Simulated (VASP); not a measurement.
# SrFeO3 (Pm-3m) in VASP: notebook, part 2 of 2

VASP 6.6.1. The steps go on from the part before.

## 4. Single point, PBEsol+U, collinear spin, ferromagnetic start

INCAR reads:

```
ALGO     = Normal         # electronic algorithm
EDIFF    = 1E-6           # SCF threshold, eV
ENCUT    = 520            # plane-wave cutoff, eV
GGA      = PS             # functional
ISIF     = 2              # what is computed and relaxed
ISMEAR   = -1             # smearing method
ISPIN    = 2              # spin polarisation
LASPH    = True           # aspherical terms in the spheres
LCHARG   = False          # write CHGCAR
LDAU     = True           # DFT+U
LDAUJ    = 0 0 0        
LDAUL    = -1 2 -1        # shell
LDAUPRINT= 1            
LDAUTYPE = 2            
LDAUU    = 0 6 0          # U, eV
LMAXMIX  = 4              # l up to which the mixer works
LORBIT   = 11             # projections on sites
LREAL    = False          # projectors in reciprocal space
LWAVE    = False          # write WAVECAR
MAGMOM   = 0 3.5 0 0 0    # initial moments
NBANDS   = 30             # bands
NELM     = 150            # most SCF steps
PREC     = Accurate       # precision mode
SIGMA    = 0.1            # smearing width, eV
```

KPOINTS reads:

```
k-points
0
Gamma
  6 6 6
```

POSCAR reads:

```
SrFeO3
1.0
    3.8288100000      0.0000000000      0.0000000000
    0.0000000000      3.8288100000      0.0000000000
    0.0000000000      0.0000000000      3.8288100000
Sr Fe O
1 1 3
Direct
    0.0000000000      0.0000000000      0.0000000000
    0.5000000000      0.5000000000      0.5000000000
    0.0000000000      0.5000000000      0.5000000000
    0.5000000000      0.0000000000      0.5000000000
    0.5000000000      0.5000000000      0.0000000000
```

Potentials or basis: VASP PAW PBE potentials, release 64 (Sr_sv, Fe, O).

Run with:

```
$ cat potpaw_PBE.64/Sr_sv/POTCAR potpaw_PBE.64/Fe/POTCAR potpaw_PBE.64/O/POTCAR > POTCAR
$ mpirun -np 1 vasp_std > vasp.out
```

OUTCAR:

```text
EDIFF = 1E-6
   ENCUT = 520
   GGA = PS
   ISIF = 2
   ISMEAR = -1
   ISPIN = 2
   LASPH = True
   LORBIT = 11
   LREAL = False
   NELM = 150
   PREC = Accurate

 ion  position               nearest neighbor table
   1  0.000  0.000  0.000-   3 2.71   4 2.71   5 2.71   3 2.71   4 2.71   3 2.71   5 2.71   3 2.71
                             4 2.71   5 2.71   4 2.71   5 2.71   2 3.32   2 3.32   2 3.32   2 3.32
   2  0.500  0.500  0.500-   3 1.91   4 1.91   5 1.91   5 1.91   4 1.91   3 1.91   1 3.32   1 3.32
                             1 3.32   1 3.32   1 3.32   1 3.32   1 3.32   1 3.32
   3  0.000  0.500  0.500-   2 1.91   2 1.91   1 2.71   1 2.71   1 2.71   1 2.71
   4  0.500  0.000  0.500-   2 1.91   2 1.91   1 2.71   1 2.71   1 2.71   1 2.71
   5  0.500  0.500  0.000-   2 1.91   2 1.91   1 2.71   1 2.71   1 2.71   1 2.71

  LATTYP: Found a simple cubic cell.
 ALAT       =     3.8288100000

  Lattice vectors:

 A1 = (   3.8288100000,   0.0000000000,   0.0000000000)
 A2 = (   0.0000000000,   3.8288100000,   0.0000000000)
 A3 = (   0.0000000000,   0.0000000000,   3.8288100000)

Analysis of symmetry for initial positions (statically):
[... 1561 lines left out ...]
  -------------------------------------------------------------------------------------
  Total        0.8382383      0.8382383      0.8382383      0.0000000     -0.0000000      0.0000000
  in kB       23.9269115     23.9269115     23.9269115      0.0000000     -0.0000000      0.0000000
  external PRESSURE =      23.9269115 kB  Pullay stress =       0.0000000 kB

 VOLUME and BASIS-vectors are now :
 -----------------------------------------------------------------------------
  energy-cutoff  :      520.00
  volume of cell :       56.13
      direct lattice vectors                 reciprocal lattice vectors
     3.828810000  0.000000000  0.000000000     0.261177755  0.000000000  0.000000000
     0.000000000  3.828810000  0.000000000     0.000000000  0.261177755  0.000000000
     0.000000000  0.000000000  3.828810000     0.000000000  0.000000000  0.261177755

 POSITION                                       TOTAL-FORCE (eV/Angst)
 -----------------------------------------------------------------------------------
      0.00000      0.00000      0.00000         0.000000      0.000000      0.000000
      1.91440      1.91440      1.91440         0.000000      0.000000      0.000000
      0.00000      1.91440      1.91440         0.000000      0.000000      0.000000
      1.91440      0.00000      1.91440         0.000000      0.000000      0.000000
      1.91440      1.91440      0.00000         0.000000      0.000000      0.000000
 -----------------------------------------------------------------------------------
    total drift:                                0.000000      0.000000      0.000000

  FREE ENERGIE OF THE ION-ELECTRON SYSTEM (eV)
  ---------------------------------------------------
  free  energy   TOTEN  =       -33.2557619446 eV

  energy  without entropy=      -33.1947825881  energy(sigma->0) =      -33.22527227

 total charge

# of ion       s       p       d       tot
------------------------------------------
    1        2.000   5.771   0.224   7.995
    2        0.454   0.741   5.935   7.130
    3        1.563   3.431   0.000   4.994
    4        1.563   3.431   0.000   4.994
    5        1.563   3.431   0.000   4.994
--------------------------------------------------
tot          7.143  16.806   6.159  30.108

 magnetization (x)

# of ion       s       p       d       tot
------------------------------------------
    1        0.001   0.001   0.003   0.005
    2        0.028   0.034   3.983   4.045
    3        0.010   0.054   0.000   0.064
    4        0.010   0.054   0.000   0.064
    5        0.010   0.054   0.000   0.064
--------------------------------------------------
tot          0.059   0.198   3.986   4.242
```

stdout:

```text
POSCAR found type information on POSCAR SrFeO
 POSCAR found :  3 types and       5 ions
 scaLAPACK will be used
 -----------------------------------------------------------------------------
|                                                                             |
|                                                                             |
|     You enforced a specific xc type in the INCAR file but a different       |
|     I HOPE YOU KNOW WHAT YOU ARE DOING!                                     |
|                                                                             |
 -----------------------------------------------------------------------------

 LDA part: xc-table for (Slater+PW92), standard interpolation
 POSCAR, INCAR and KPOINTS ok, starting setup
 FFT: planning ... GRIDC
 FFT: planning ... GRID_SOFT
 FFT: planning ... GRID
 WAVECAR not read
 entering main loop
```

Run time: 2.2 min. Hardware: 1 thread of Intel Xeon 8259CL, shared host; peak memory 0.21 GiB.

Results:

```yaml
Free_energy: -33.2558 eV
Pressure: 2.4 GPa
Net_moment: 4.27 μB per cell
Site_moments: Sr +0.01; Fe +4.04; O +0.06 μB
Valence_electrons_inside_the_program's_atomic_spheres: Sr 8.00; Fe 7.13; O 4.99
```

Eigenvalues of the final occupation matrices:
```
    site  spin  trace               eigenvalues
site 2 d     1   4.98  0.98 0.98 1.00 1.00 1.00
site 2 d     2   0.99  0.12 0.12 0.12 0.32 0.32
```

Caveat: the PAW data sets were made with another functional, which shifts forces and pressure a little; a cell with one magnetic atom can't hold antiferromagnetic order, which such compounds often take. The state reached can hang on the start; a lower one may exist.

## 5. Overview

| U | gap on the mesh (eV) | pressure (GPa) | moment (μB) |
| --- | --- | --- | --- |
| Fe d U = 2.0 eV | none | -1.2 | 3.93 |
| Fe d U = 4.0 eV | none | 0.5 | 4.11 |
| Fe d U = 6.0 eV | none | 2.4 | 4.27 |

Alike in all rows: task single point; level PBEsol+U; potentials or basis VASP PAW PBE potentials, release 64 (Sr_sv, Fe, O); spin collinear, ferromagnetic start; cell as given; k mesh 6 × 6 × 6; cutoff (eV) 520; smearing fermi-dirac 0.1 eV.

Caveats: the PAW data sets were made with another functional, which shifts forces and pressure a little; a cell with one magnetic atom can't hold antiferromagnetic order, which such compounds often take.

Total energies depend on the potentials used, so only differences within one code and one set of settings carry meaning.
